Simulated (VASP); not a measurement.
# Mg: convergence, self-consistent run

Mg, P-3m1 (no. 164), 2 atoms in the cell. B3LYP; PAW potentials Mg (PBE set). VASP 6.6.1. The cell is changed on purpose: last atom moved by 0.05 Å along z, cell strained by -1.0% along z.

Wanted: energy within 2 meV/atom; forces within 0.01 eV/Å; stress within 0.2 GPa.

What the run is for: all; Accuracy asked: standard.

POSCAR:
```
Mg
1.0
    3.2093000000      0.0000000000      0.0000000000
   -1.6046500000      2.7793353284      0.0000000000
    0.0000000000      0.0000000000      5.1581970000
Mg
2
Direct
    0.6666666700      0.3333333300      0.7500000000
    0.3333333300      0.6666666700      0.2595963800
```

The series start from Plane-wave cutoff (eV): 260; Smearing width (eV): 0.1; k-point mesh: 6 × 6 × 4; FFT grid for exact exchange (PRECFOCK): Normal; Reduction of the exchange mesh (NKRED): 1; Aspherical gradient terms in the spheres (LASPH): yes; Treatment of q = 0 in exact exchange (HFRCUT): HFRCUT=0. Each series keeps the choices made before it, and each single choice may use up half of a tolerance. Times cover all steps of a run.

## Plane-wave cutoff (eV)

| Plane-wave cutoff (eV) | Energy less reference (meV/atom) | Forces, largest deviation (eV/Å) | Stress, largest deviation (GPa) |
|---|---|---|---|
| 200 | 1.9 | 0.000 | 0.02 |
| 230 | 1.3 | 0.000 | 0.01 |
| 260 | 1.0 | 0.000 | 0.02 |
| 300 | 0.6 | 0.000 | 0.02 |
| 360 | 0.1 | 0.000 | 0.00 |
| 450 | 0.0 | 0.000 | 0.00 |
| 550 (reference) | 0.0 | 0.000 | 0.00 |

Chosen: 300, the loosest value from which every tighter one stays within half of the tolerance.

## Smearing width (eV)

| Smearing width (eV) | Energy less reference (meV/atom) | Forces, largest deviation (eV/Å) | Stress, largest deviation (GPa) | Time (s) |
|---|---|---|---|---|
| 0.4 | -1.3 | 0.003 | 0.16 | 162 |
| 0.3 | -1.6 | 0.002 | 0.09 | 128 |
| 0.2 | -1.0 | 0.000 | 0.04 | 119 |
| 0.15 | -0.6 | 0.000 | 0.02 | 112 |
| 0.1 | -0.3 | 0.000 | 0.00 | 125 |
| 0.05 (reference) | 0.0 | 0.000 | 0.00 | 114 |

Chosen: 0.15.

These runs use the 6 × 6 × 4 mesh, and narrower widths need denser meshes.

## k-point mesh

| k-point mesh | Energy less reference (meV/atom) | Forces, largest deviation (eV/Å) | Stress, largest deviation (GPa) | Time (s) |
|---|---|---|---|---|
| 4 × 4 × 2 | -40.1 | 0.065 | 0.85 | 36 |
| 6 × 6 × 4 | 46.8 | 0.032 | 1.45 | 112 |
| 8 × 8 × 4 | -0.4 | 0.005 | 0.98 | 304 |
| 8 × 8 × 6 (reference) | 0.0 | 0.000 | 0.00 | 735 |

Chosen: 8 × 8 × 6; the next looser run is off by more than half of the tolerance, so convergence isn't shown beyond this value.

## All choices together

| Input | Energy less reference (meV/atom) | Forces, largest deviation (eV/Å) | Stress, largest deviation (GPa) | Time (s) |
|---|---|---|---|---|
| the program's defaults (naive) | -38.0 | 0.015 | 0.83 | 9.3 |
| chosen settings | 0.5 | 0.001 | 0.03 | 735 |
| reference settings throughout | 0.0 | 0.000 | 0.00 | 1462 |

The chosen settings stay within the tolerance of the reference run, but the reference itself isn't shown to be converged in: k-point mesh.

Values of the reference run: Forces: 0, 0, 0.1099, 0, 0, -0.1099 eV/Å; Stress: -0.105, 0, 0, 0, -0.105, 0, 0, 0, 0.4887 GPa.

## The input

INCAR.step1:
```
  ALGO = Normal
  EDIFF = 1E-5
  ENCUT = 300
  GGA = PE
  GGA_COMPAT = F
  ISIF = 2
  ISMEAR = 1
  LASPH = T
  LCHARG = F
  LREAL = F
  LWAVE = T
  NELM = 120
  PREC = Accurate
  SIGMA = 0.15
```

INCAR.step2:
```
  AEXX = 0.2
  AGGAC = 0.81
  AGGAX = 0.72
  ALDAC = 0.19
  ALGO = Normal
  EDIFF = 1E-6
  ENCUT = 300
  GGA = B3
  GGA_COMPAT = F
  HFRCUT = 0
  ISIF = 2
  ISMEAR = 1
  ISTART = 1
  LASPH = T
  LCHARG = F
  LHFCALC = T
  LREAL = F
  LWAVE = F
  NELM = 120
  PREC = Accurate
  PRECFOCK = Normal
  SIGMA = 0.15
```

KPOINTS:
```
Automatic mesh
0
Gamma
  8 8 6
  0 0 0
```

Commands (each step's output is kept before the next begins):
```
cat potpaw_PBE.64/Mg/POTCAR > POTCAR
cp INCAR.step1 INCAR
mpirun -np 1 vasp_std > vasp.out
cp INCAR.step2 INCAR
mpirun -np 1 vasp_std > vasp.out
```

The chosen input took VASP 6.6.1 735 s on 1 core (Intel Xeon Platinum 8259CL @ 2.50GHz (Skylake/Cascade Lake)), a shared host.

## An input that fails: exchange mesh reduced by a factor that does not divide the mesh

VASP's message: internal error in FOCK_FCC: number of k-points incorrect 1 144 5 5 If you are not a developer, you should not encounter this problem. Please submit a bug report.

Changes against the starting input:
```
(step 2)
- NELM = 120
+ NELM = 65
+ NKRED = 5
```
